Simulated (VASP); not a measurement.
## Sr2CuO3: structure and properties in VASP

Aim: relax Sr2CuO3 with LDA, compute its properties on that cell and hold them against experiment. The steps: full relaxation (LDA), second relaxation, density, ELF and potential (LDA), bands along the symmetry lines (LDA), total and projected DOS (LDA) and vibrations at Γ (LDA). The start is a cell from a database of measured crystal structures.

Program: VASP 6.6.1. Level of theory: LDA, no spin polarisation; plane waves and PAW (Sr_sv, Cu, O). Results are calculated unless marked as measured.

**Measured values to reproduce.**

For Sr2CuO3, orthorhombic, linear Cu-O chains (ground floating-zone crystal), “Finite-size effects in the quasi-one-dimensional quantum magnets Sr2CuO3, Sr2Cu0.99M0.01O3 (M = Ni, Zn), and SrCuO2” (2015, arxiv:1501.02334) gives, by powder X-ray diffraction: lattice constant a (a axis, Immm) 12.709 Å; lattice constant b (b axis (chain direction), Immm) 3.914 Å; lattice constant c (c axis, Immm) 3.499 Å.

Report form: the programs' logs are mostly left out.

### 1. Set-up

Before any relaxation, the start is as follows. Symmetry: Immm, No. 71, orthorhombic system. The conventional cell has a = 3.503 Å, b = 3.916 Å, c = 12.716 Å, α = 90.00°, β = 90.00°, γ = 90.00°. Nearest to Sr lie 7 O at 2.51 to 2.63 Å. Nearest to Cu lie 4 O at 1.96 to 1.97 Å. Nearest to O lie 2 Cu at 1.96 Å and 4 Sr at 2.57 Å. O has 1 Cu at 1.97 Å and 5 Sr at 2.51 to 2.63 Å nearest. Farther neighbours and most contacts between anions are not listed.

### 2. Full relaxation (LDA)

The start need not lie at this functional's minimum. ISIF = 3 frees volume, shape and positions, and EDIFFG sets the threshold on forces and stress at which the search stops. LDA, the lowest rung, knows the local density alone.

INCAR

```
SYSTEM = Sr2CuO3
PREC = Accurate
ENCUT = 520
EDIFF = 1E-06
NELM = 100
ISMEAR = 0
SIGMA = 0.05
LREAL = .FALSE.
ALGO = Normal
GGA = CA
NBANDS = 30
LASPH = .TRUE.
LORBIT = 11
LWAVE = .FALSE.
LCHARG = .FALSE.
KPAR = 4
IBRION = 2
NSW = 60
ISIF = 3
EDIFFG = -0.01
```

POSCAR

```
Sr2CuO3
1.0
   -1.7516000000      1.9579500000      6.3581500000
    1.7516000000     -1.9579500000      6.3581500000
    1.7516000000      1.9579500000     -6.3581500000
Sr Cu O
2 1 3
Direct
    0.1479000000      0.6479000000      0.5000000000
    0.8521000000      0.3521000000      0.5000000000
    0.5000000000      0.0000000000      0.5000000000
    0.0000000000      0.0000000000      0.0000000000
    0.3453000000      0.8453000000      0.5000000000
    0.6547000000      0.1547000000      0.5000000000
```

KPOINTS

```
Automatic mesh
0
Gamma
10 10 10
0 0 0
```

Potentials, in the order of the species: Sr_sv, Cu and O (LDA family, release 64).

Command:

```sh
$ mpirun -np 4 vasp_std
```

It took 23 min on 4 MPI ranks of Intel Xeon 6975P-C (Granite Rapids), shared host; peak memory 2.6 GiB; 1.5 h of CPU time.

This run has no spin polarisation, although Cu can carry a moment. Its electron count is odd, so without a moment it is a metal by construction. Oxides and halides of Cu are often magnetic insulators, and a metal at this level, without U or exact exchange, may be an artefact. The run keeps the 8 symmetry operations of its start, so it cannot find a distortion of lower symmetry.

Relaxation path:

```tsv
step	energy less that of the first step (eV)	largest force (eV/Å)	pressure (GPa)	volume (Å³)
1	0.0000	0.2609	-6.43	87.22
2	-0.0618	0.3402	4.78	80.06
3	-0.1044	0.0816	-0.02	82.73
4	-0.1044	0.0787	0.09	82.64
5	-0.1065	0.0217	0.16	82.58
6	-0.1067	0.0257	0.18	82.54
7	-0.1067	0.0139	0.16	82.55
8	-0.1067	0.0092	-0.04	82.71
9	-0.1068	0.0081	-0.06	82.65
```

```tsv
conventional cell, symmetrised	before	after	change
a (Å)	3.503	3.453	-1.4 %
b (Å)	3.916	3.867	-1.2 %
c (Å)	12.716	12.380	-2.6 %
volume (Å³/atom)	14.54	13.78	-5.2 %
```

The atoms that moved most (Å, as changes of fractional coordinates times the final cell):

```tsv
atom	dx	dy	dz	length
Sr1	0.000	0.000	-0.011	0.011
Sr2	0.000	0.000	0.011	0.011
```

The relaxed structure:

```xyz
6
Lattice="-1.7263 1.9337 6.1898 1.7263 -1.9337 6.1898 1.7263 1.9337 -6.1898" Properties=species:S:1:pos:R:3 pbc="T T T"
Sr    1.7263    0.0000    1.8199
Sr    0.0000    1.9337    4.3699
Cu    0.0000    1.9337    0.0000
O     0.0000    0.0000    0.0000
O     1.7263    0.0000    4.2778
O     0.0000    1.9337    1.9121
```

Numbers from this step:

* electrons: 49
* bands: 30
* irreducible k-points: 171
* symmetry operations: 8
* free energy (TOTEN): -39.01 eV
* Fermi energy: 3.988 eV
* pressure: -0.06060 GPa
* metallic: yes
* SCF cycles over all ionic steps: 82

It ends with a largest force of 0.008 eV/Å and a pressure of -0.06 GPa. The volume lies -5.2 % from that of the database's start, which holds the thermal and zero-point expansion of its experiment. LDA is known to overbind.

### 3. Second relaxation

A relaxation keeps the plane waves of the cell it began with, so it is repeated from the new cell, on a basis made for it.

INCAR is that of step 2.

POSCAR

```
Sr2CuO3
1.0
   -1.7263207817      1.9337112676      6.1898238775
    1.7263207817     -1.9337112676      6.1898238775
    1.7263207817      1.9337112676     -6.1898238775
Sr Cu O
2 1 3
Direct
    0.1470103718      0.6470103718      0.5000000000
    0.8529896282      0.3529896282      0.5000000000
    0.5000000000      0.0000000000      0.5000000000
    0.0000000000      0.0000000000      0.0000000000
    0.3455473998      0.8455473998      0.5000000000
    0.6544526002      0.1544526002      0.5000000000
```

KPOINTS is that of step 2.

Command:

```sh
$ mpirun -np 4 vasp_std
```

It took 3.6 min on 4 MPI ranks; peak memory 2.3 GiB.

Little changed from the start: no atom moved by 0.005 Å and no cell edge by 0.1 %.

This step gave:

* free energy (TOTEN): -39.00 eV
* pressure: 0.05140 GPa
* SCF cycles over all ionic steps: 19

It ends with a largest force of 0.007 eV/Å and a pressure of 0.05 GPa. The volume moved by under 0.01 %: the run met its threshold at the first step.

### 4. Density, ELF and potential (LDA)

The relaxed cell gets a fresh self-consistent run, on a basis set for its own volume, to fix the density and to check the remaining stress.

INCAR, as its differences from that of step 3:

```diff
@@ -14,7 +14,5 @@
 LWAVE = .FALSE.
-LCHARG = .FALSE.
-KPAR = 4
-IBRION = 2
-NSW = 60
-ISIF = 3
-EDIFFG = -0.01
+LCHARG = .TRUE.
+ISIF = 2
+LELF = .TRUE.
+LVHAR = .TRUE.
```

POSCAR is that of step 3.

KPOINTS is that of step 3.

Command:

```sh
$ mpirun -np 4 vasp_std
```

Wall time 3.1 min (4 MPI ranks); peak memory 1.4 GiB; 12 min of CPU time.

This step gave:

```
SCF cycles   : 18
bands        : 32
Fermi energy : 3.987 eV
pressure     : -0.02402 GPa
```

Valence electrons inside each PAW sphere by angular momentum. Sphere charges, by row:

```tsv
atom	s (e)	p (e)	d (e)	tot (e)
Sr1	2.014	5.813	0.287	8.114
Sr2	2.014	5.813	0.287	8.114
Cu3	0.44	0.469	9.13	10.04
O4	1.555	3.429	0	4.983
O5	1.544	3.413	0	4.957
O6	1.544	3.413	0	4.957
```

Valence density in the ac plane of the conventional cell at fractional y = 0.000, with atoms of Sr and Cu and O within 0.2 Å of it. It is the smooth field of the valence electrons, not physical close to the nuclei.

Values in e/Å³, 24 rows by 14 columns, each cell a mean:
```
 5  4  2  1  0  0  0  0  0  0  0  1  2  4
 1  1  0  0  0  1  1  1  1  0  0  0  0  1
 0  0  0  1  1  2  3  3  2  2  1  0  0  0
 0  0  0  1  2  3  3  3  3  2  1  0  0  0
 0  0  0  0  1  2  2  2  2  1  1  0  0  0
 0  0  0  0  0  0  0  1  0  0  0  0  0  0
 0  0  0  0  0  0  1  1  1  0  0  0  0  0
 0  0  0  0  1  2  4  5  4  2  1  0  0  0
 0  0  0  0  1  3  5  6  5  2  1  0  0  0
 0  0  0  0  0  1  1  2  1  1  0  0  0  0
 0  0  0  0  0  1  2  2  2  1  0  0  0  0
 0  0  0  0  1  6 11 13 10  4  1  0  0  0
 0  0  0  0  1  4  8  9  7  3  1  0  0  0
 0  0  0  0  0  1  1  1  1  0  0  0  0  0
 0  0  0  0  1  1  2  3  2  1  0  0  0  0
 0  0  0  0  1  3  6  7  5  2  1  0  0  0
 0  0  0  0  1  2  3  3  2  1  0  0  0  0
 0  0  0  0  0  0  0  0  0  0  0  0  0  0
 0  0  0  0  0  1  1  1  1  0  0  0  0  0
 0  0  0  1  1  2  3  3  2  2  1  0  0  0
 0  0  0  1  2  3  3  3  3  2  1  0  0  0
 0  0  0  0  1  1  2  2  2  1  1  0  0  0
 2  1  1  0  0  0  0  0  0  0  0  0  1  1
 7  5  2  1  0  0  0  0  0  0  0  1  3  6
```
Columns run along a (3.5 Å), rows up along c (12.4 Å), edges of the conventional cell, whose origin can differ from the input's. Atoms in or near the plane, at fractional coordinates: Sr at (0.50, 0.15), Sr at (0.50, 0.85), Cu at (0.50, 0.50), O at (0.00, 0.00), O at (0.50, 0.35), O at (0.50, 0.65).

ELF in the ac plane of the conventional cell at fractional y = 0.000, with atoms of Sr and Cu and O within 0.2 Å of it. It is the smooth field of the valence electrons, not physical close to the nuclei.

Ten even steps from '0' (0.01) to '9' (0.83), each cell a mean:
```
89974110125899
87423567642357
11158988997311
00389876799610
00258998997410
00012344432000
00235566654310
01479987898620
01479976898620
00245677765310
01122111122211
11221000012221
11222000012221
01122333322210
01357888886420
01489975899730
01368988998520
00123344432100
00024566653100
00279988899510
00379876799610
32136899985223
99742344422579
68985100036997
```
Columns run along a (3.5 Å), rows up along c (12.4 Å), edges of the conventional cell, whose origin can differ from the input's. Atoms in or near the plane, at fractional coordinates: Sr at (0.50, 0.15), Sr at (0.50, 0.85), Cu at (0.50, 0.50), O at (0.00, 0.00), O at (0.50, 0.35), O at (0.50, 0.65).

Electrostatic potential energy in the ac plane of the conventional cell at fractional y = 0.000, with atoms of Sr and Cu and O within 0.2 Å of it. With pseudopotentials it is smooth inside the atoms' cores, unlike the true potential.

Ten even steps from '0' (-52 eV) to '9' (3 eV), each cell a mean:
```
12799999999952
99998877788999
99877655567899
99876544456789
99887665667899
99998888889999
99999998999999
99999511279999
99998300059999
99999876799999
99998644578999
99985200036899
99985210136999
99999766789999
99999754589999
99998200059999
99999743589999
99999999999999
99988777788999
99876655567889
99876544456789
99987666667899
78999888889997
00599999999830
```
Columns run along a (3.5 Å; values clipped at the 3rd and 97th percentile), rows up along c (12.4 Å), edges of the conventional cell, whose origin can differ from the input's. Atoms in or near the plane, at fractional coordinates: Sr at (0.50, 0.15), Sr at (0.50, 0.85), Cu at (0.50, 0.50), O at (0.00, 0.00), O at (0.50, 0.35), O at (0.50, 0.65).

In this run the pressure is -0.02 GPa, small enough to go on.

### 5. Bands along the symmetry lines (LDA)

Levels along the symmetry lines show where the bands peak and cross; KPOINTS_OPT computes them in the converged potential.

INCAR

```
SYSTEM = Sr2CuO3
PREC = Accurate
ENCUT = 520
EDIFF = 1E-06
NELM = 100
ISMEAR = 0
SIGMA = 0.05
LREAL = .FALSE.
ALGO = Normal
GGA = CA
NBANDS = 40
LASPH = .TRUE.
LORBIT = 11
LWAVE = .FALSE.
LCHARG = .FALSE.
KPAR = 4
```

POSCAR is that of step 4.

KPOINTS is that of step 4.

KPOINTS_OPT

```
Line mode
16
Line-mode
Reciprocal
  0.00000000   0.00000000   0.00000000 GAMMA
 -0.26944583   0.26944583   0.26944583 X

 -0.26944583   0.26944583   0.26944583 X
 -0.49504713   0.49504713   0.04384453 L

 -0.49504713   0.49504713   0.04384453 L
 -0.50000000   0.50000000   0.00000000 T

 -0.50000000   0.50000000   0.00000000 T
 -0.75000000   0.25000000   0.25000000 W

 -0.75000000   0.25000000   0.25000000 W
 -0.50000000   0.00000000   0.50000000 R

 -0.50000000   0.00000000   0.50000000 R
 -0.73055417  -0.26944583   0.73055417 X1

 -0.73055417  -0.26944583   0.73055417 X1
 -0.50000000  -0.50000000   0.50000000 Z

 -0.50000000  -0.50000000   0.50000000 Z
  0.00000000   0.00000000   0.00000000 GAMMA

  0.00000000   0.00000000   0.00000000 GAMMA
 -0.27439870   0.27439870  -0.27439870 Y

 -0.27439870   0.27439870  -0.27439870 Y
 -0.50000000   0.00000000   0.00000000 S

 -0.50000000   0.00000000   0.00000000 S
 -0.75000000   0.25000000   0.25000000 W

 -0.50495287   0.50495287  -0.04384453 L1
 -0.27439870   0.27439870  -0.27439870 Y

 -0.72560130  -0.27439870   0.27439870 Y1
 -0.50000000  -0.50000000   0.50000000 Z
```

Command:

```sh
$ mpirun -np 4 vasp_std
```

It took 6.8 min on 4 MPI ranks; peak memory 3.5 GiB; 27 min of CPU time.

Numbers from this step:

| Quantity | Value |
| --- | --- |
| SCF cycles | 17 |
| bands | 40 |
| Fermi energy | 3.988 eV |
| pressure | -0.05977 GPa |

Electronic bands along the path, in eV, zero at the Fermi level; # counts the bands kept:

```tsv
point	#10	#11	#12	#13	#14	#15	#16	#17
Γ	-1.98	-1.76	-1.58	-1.55	-1.39	1.69	2.99	3.81
0.53 of the way	-2.24	-2.06	-1.89	-1.88	-1.36	2.81	4.43	5.51
X	-2.50	-2.11	-2.06	-1.97	-1.15	3.38	5.21	5.63
0.53 of the way	-2.24	-2.19	-1.85	-1.57	0.05	2.09	4.89	4.94
L	-2.15	-1.61	-1.49	-1.32	0.84	1.06	4.37	4.97
0.53 of the way	-2.14	-1.59	-1.48	-1.31	0.87	0.97	4.35	4.97
T	-2.14	-1.59	-1.48	-1.31	0.89	0.94	4.34	4.97
0.47 of the way	-2.04	-1.57	-1.54	-1.31	0.88	0.98	4.09	5.29
W	-1.93	-1.63	-1.54	-1.32	0.87	1.03	3.89	5.60
0.53 of the way	-2.33	-1.99	-1.97	-1.58	-0.01	2.15	4.60	5.20
R	-2.50	-2.13	-1.99	-1.95	-1.18	3.38	5.36	5.51
0.53 of the way	-2.50	-2.12	-2.01	-1.98	-1.16	3.38	5.28	5.58
X1	-2.50	-2.11	-2.06	-1.97	-1.15	3.38	5.21	5.63
0.47 of the way	-2.47	-2.32	-1.78	-1.71	-1.34	3.12	4.54	5.09
Z	-2.14	-2.03	-1.55	-1.35	-1.24	2.15	3.92	3.98
0.47 of the way	-2.09	-1.94	-1.53	-1.42	-1.29	2.13	2.96	4.40
Γ	-1.98	-1.76	-1.58	-1.55	-1.39	1.69	2.99	3.81
0.47 of the way	-1.94	-1.85	-1.72	-1.57	-0.05	2.67	3.92	4.78
Y	-2.09	-1.67	-1.46	-1.45	0.75	4.44	4.54	5.31
0.47 of the way	-2.11	-1.68	-1.44	-1.43	0.77	4.45	4.66	5.25
S	-2.12	-1.70	-1.43	-1.41	0.79	4.46	4.68	5.21
0.47 of the way	-1.94	-1.68	-1.50	-1.47	0.82	2.81	4.63	5.28
W	-1.93	-1.63	-1.54	-1.32	0.87	1.03	3.89	5.60
jump to L1	-2.15	-1.61	-1.49	-1.32	0.84	1.06	4.37	4.97
0.47 of the way	-2.06	-1.57	-1.54	-1.46	0.81	2.66	4.73	5.09
Y	-2.09	-1.67	-1.46	-1.45	0.75	4.44	4.54	5.31
```

Of the projections kept (Sr, Cu, O), the largest for each band there; the rest of the weight can lie on other orbitals:

```tsv
point	#10	#11	#12	#13	#14	#15	#16	#17
Γ	O 0.98	O 0.97	O 0.59	Cu 0.80	O 0.61	Cu 0.49	Sr 0.83	Sr 0.86
X	O 0.88	Cu 0.60	O 0.78	Cu 0.61	Cu 0.72	O 0.50	Sr 0.69	Sr 0.61
L	O 0.71	Cu 0.63	O 0.64	Cu 0.57	Cu 0.51	Cu 0.40	Sr 0.70	Sr 0.64
T	O 0.71	Cu 0.64	O 0.65	Cu 0.57	Cu 0.51	Sr 0.47	Sr 0.69	Sr 0.64
W	O 0.88	O 0.56	Cu 0.60	Cu 0.59	Cu 0.52	Sr 0.41	Sr 0.76	Sr 0.55
R	O 0.90	Cu 0.73	Cu 0.61	O 0.91	Cu 0.73	O 0.52	Sr 0.66	Sr 0.65
```

There is no gap at this level.

Of the bands kept, 1 crosses the Fermi level on this path.

### 6. Total and projected DOS (LDA)

Here the states are counted by energy and projected on the atoms. The mesh is finer than in the run before.

INCAR, as its differences from that of step 5:

```diff
@@ -5,3 +5,3 @@
 NELM = 100
-ISMEAR = 0
+ISMEAR = -5
 SIGMA = 0.05
@@ -16 +16,2 @@
 KPAR = 4
+NEDOS = 2001
```

POSCAR is that of step 5.

KPOINTS

```
Automatic mesh
0
Gamma
15 15 15
0 0 0
```

Command:

```sh
$ mpirun -np 4 vasp_std
```

Wall time 12 min (4 MPI ranks); peak memory 5.8 GiB.

With tetrahedra the forces and stress of a metal are not exact derivatives of the energy.

Numbers from this step:

- irreducible k-points: 512
- free energy (TOTEN): -38.99 eV
- Fermi energy: 4.037 eV
- pressure: -0.01953 GPa
- DOS at the Fermi level: 0.6444 states/eV/cell

The density of states has structure finer than the step of the table below, so its rows give means over 0.5 eV, whole bins alone (the curve runs from -12.0 to 1.98 eV). Peaks (eV: height): total -5.20: 10.9, -2.04: 11.4, -1.73: 10.2, -1.57: 10.1; O p -5.20: 3.93, -3.62: 3.15, -2.12: 5.04, -1.57: 4.21; Cu d -5.20: 3.98, -3.93: 4.69, -1.73: 4.06, -1.57: 3.91; Sr d -3.46: 0.200, -2.83: 0.185, -2.12: 0.292, -1.73: 0.233; Sr p -4.80: 0.161, -3.93: 0.190, -3.62: 0.197, -2.36: 0.172.

States under -12.0 eV and over 2.0 eV are left out. The density of states by energy, zero at the Fermi level; means over each step; 7 of 9 lines; values in states/eV/cell:

```tsv
energy (eV)	total	O p	Cu d	Sr d	Sr p	Cu p	Cu s
-7.5	0	0	0	0	0	0	0
-7.0	0.476	0.190	0.0989	0.00475	0.00315	0.00215	0.0699
-6.5	1.14	0.471	0.242	0.00907	0.00588	0.0212	0.142
-6.0	0.707	0.316	0.106	0.00753	0.00519	0.0372	0.0686
-5.5	1.95	0.776	0.495	0.0291	0.0172	0.0558	0.0776
-5.0	6.14	2.28	2.01	0.102	0.104	0.147	0.101
-4.5	4.65	1.53	1.62	0.0929	0.0967	0.0612	0.0148
-4.0	5.27	1.50	2.36	0.0876	0.108	0.0654	0.00952
-3.5	6.96	2.37	2.32	0.154	0.132	0.231	0.0766
-3.0	5.17	1.81	1.83	0.145	0.0867	0.0455	0.0364
-2.5	5.33	2.52	1.14	0.134	0.119	0.0330	0.0564
-2.0	8.19	3.53	2.63	0.202	0.105	0.0272	0.00872
-1.5	6.34	2.52	2.53	0.0987	0.100	0.00636	0.0257
-1.0	0.732	0.183	0.383	0.00819	0.00549	0.0110	0.0303
-0.5	0.585	0.180	0.287	0.00713	0.00436	0.0145	0.00881
0.0	0.687	0.237	0.326	0.00915	0.00532	0.0151	0.00202
0.5	1.32	0.492	0.609	0.0205	0.0104	0.0111	0.00438
1.0	0.448	0.132	0.144	0.0269	0.00300	0.0190	0.00178
1.5	0.305	0.0308	0.0128	0.0476	0.00161	0.0374	7.6e-4
```

The finer mesh and the other smearing move the Fermi level by +0.05 eV from the 10×10×10 run, a small shift, which tests the Fermi level alone. Of the states within 0.3 eV of the Fermi level, the largest shares in the PAW spheres are Cu d 47 % and O p 35 %. The rest lies in smaller channels or between the spheres.

### 7. Vibrations at Γ (LDA)

Zone-centre modes test whether the atoms sit at a minimum within this cell. IBRION = 8 takes the force constants from linear response, which needs tightly converged orbitals.

INCAR

```
SYSTEM = Sr2CuO3
PREC = Accurate
ENCUT = 520
EDIFF = 1E-08
NELM = 100
ISMEAR = 1
SIGMA = 0.2
LREAL = .FALSE.
ALGO = Normal
GGA = CA
NBANDS = 30
LASPH = .TRUE.
LORBIT = 11
LWAVE = .FALSE.
LCHARG = .FALSE.
KPAR = 4
IBRION = 8
ISIF = 2
```

POSCAR is that of step 6.

KPOINTS

```
Automatic mesh
0
Gamma
12 12 12
0 0 0
```

Command:

```sh
$ mpirun -np 4 vasp_std
```

Run time: 2 h. Hardware: 4 MPI ranks.

The run was cut off at its time limit.

More ranks or a longer limit would be the way on.

### 8. Results

| Property | Result |
| --- | --- |
| relaxed volume | 13.78 Å³/atom |
| relaxed conventional cell a, b, c | 3.453, 3.867, 12.380 Å |
| space group after relaxing, within 0.02 Å | Immm (No. 71) |
| band gap | none, a metal |
| DOS at the Fermi level | 0.644 states/eV/cell |

In words: With LDA, Sr2CuO3 relaxes to 13.78 Å³/atom in space group Immm (held by the symmetry of the run) and comes out as a metal. Against the listed cell the volume lies -5.2 % (a -1.4 %, b -1.2 %, c -2.6 %). Not obtained: vibrations at Γ (LDA), because the run hit its time limit. Bands along the symmetry lines (LDA): Of the bands kept, 1 crosses the Fermi level on this path. Spin-orbit coupling is left out; it would split some degenerate bands. A metal found without U or exact exchange in such a compound may be an artefact of the functional and of the small cell. Magnetism was not tested. With an odd electron count and no spin the cell is a metal by construction. No search among competing phases was made, and a listed structure need not be the one stable at ambient conditions. All values are for a static lattice at zero temperature.

Computed beside measured:

| quantity | measured | LDA |
| --- | --- | --- |
| lattice constant a (our axis c, matched by order of length) (Å) | 12.709 | 12.380 (-2.6 %) |
| lattice constant b (Å) | 3.914 | 3.867 (-1.2 %) |
| lattice constant c (our axis a, matched by order of length) (Å) | 3.499 | 3.453 (-1.3 %) |

Measured values from arxiv:1501.02334 (2015).

Verdict: The lattice constant a is off by -2.6 %. The lattice constant b is off by -1.2 %. The lattice constant c is off by -1.3 %. The magnetic state of these runs (no moments) need not be that of the sample, so the match is not graded. Zero-point motion and thermal expansion are not in the computed lattice constants.

[Lines on the potential files, build, host, timing and source positions are cut from VASP's logs without a mark.]

[Logs are printed without paths, hosts, clocks, repeated set-up lines and the standing remarks that a program may print on its own settings, such as how far it seeks lower states.]

[Hosts, paths, dates, database ids (printed as entryN), source tags and the programs' standing remarks are cut or masked in the printed files.]

[A measured line is paired with the nearest computed mode of its activity, which favours agreement.]

[In band tables of VASP the shares of atoms and orbitals are scaled to a sum of 1 inside the atoms' spheres.]
